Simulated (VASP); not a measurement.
Set up this calculation in VASP 6.6.1, as the native input.

* Task: relaxation of cell and atoms
* Functional: LDA
* Potentials or basis: VASP PAW LDA potentials, release 64 (La, Cs_sv, O)
* Cutoff: 600 eV
* k mesh: 5 × 5 × 5
* Occupations: fermi-dirac, width 0.05 eV
* Spin: no spin polarisation
* Target pressure: 2 GPa
* Further INCAR settings: ALGO = Normal; EDIFF = 1e-06; IBRION = 2; EDIFFG = -0.01; NSW = 60; ISIF = 3
* Target pressure: 2 GPa

The structure of CsLaO3 lies in POSCAR:

```
CsLaO3
1.0
    4.7653550000      0.0000000000      0.0000000000
    0.0000000000      4.7653550000      0.0000000000
    0.0000000000      0.0000000000      4.7653550000
La Cs O
1 1 3
Direct
    0.5000000000      0.5000000000      0.5000000000
    0.0000000000      0.0000000000      0.0000000000
    0.0000000000      0.5000000000      0.5000000000
    0.5000000000      0.0000000000      0.5000000000
    0.5000000000      0.5000000000      0.0000000000
```

The cell comes from a database or a generator and needn't be the stable form of this composition.

The input as run:

INCAR

```
SYSTEM = CsLaO3
ALGO = Normal
EDIFF = 1E-6
EDIFFG = -0.01
ENCUT = 600
IBRION = 2
ISIF = 3
ISMEAR = -1
LASPH = .TRUE.
LCHARG = .FALSE.
LREAL = .FALSE.
LWAVE = .FALSE.
NELM = 80
NSW = 60
PREC = Accurate
PSTRESS = 20
SIGMA = 0.05
```

KPOINTS

```
k-points
0
G
  5 5 5
  0 0 0
```

Potentials or basis: VASP PAW LDA potentials, release 64 (La, Cs_sv, O).

Launch:

```sh
$ cat potpaw_LDA.64/La/POTCAR potpaw_LDA.64/Cs_sv/POTCAR potpaw_LDA.64/O/POTCAR > POTCAR
$ mpirun -np 1 vasp_std > vasp.out
```

It gave:

```yaml
Relaxed_volume: 17.76 Å³/atom
Relaxed_cell: a = 4.461 Å, b = 4.461 Å, c = 4.461 Å, α = 90.00°, β = 90.00°, γ = 90.00°
Space_group_after_relaxing_to_0.05_Å: Pm-3m (No. 221)
Energy_change_on_relaxing_the_enthalpy_is_what_falls: -86.0 meV/atom
Ionic_steps: 3
Pressure_after_relaxing: 2.1 GPa
Band_gap_on_the_k_mesh: none (metal or under the smearing width)
```

Caveat: the cell is relaxed towards a set pressure, so the enthalpy falls and the energy may rise; the volume moved by over 15 % at a fixed basis, so the end points are rough.

Run time: 100 s on 1 thread of Intel(R) Xeon(R) Platinum 8488C (Sapphire Rapids), on a shared host, peak memory 0.21 GiB.
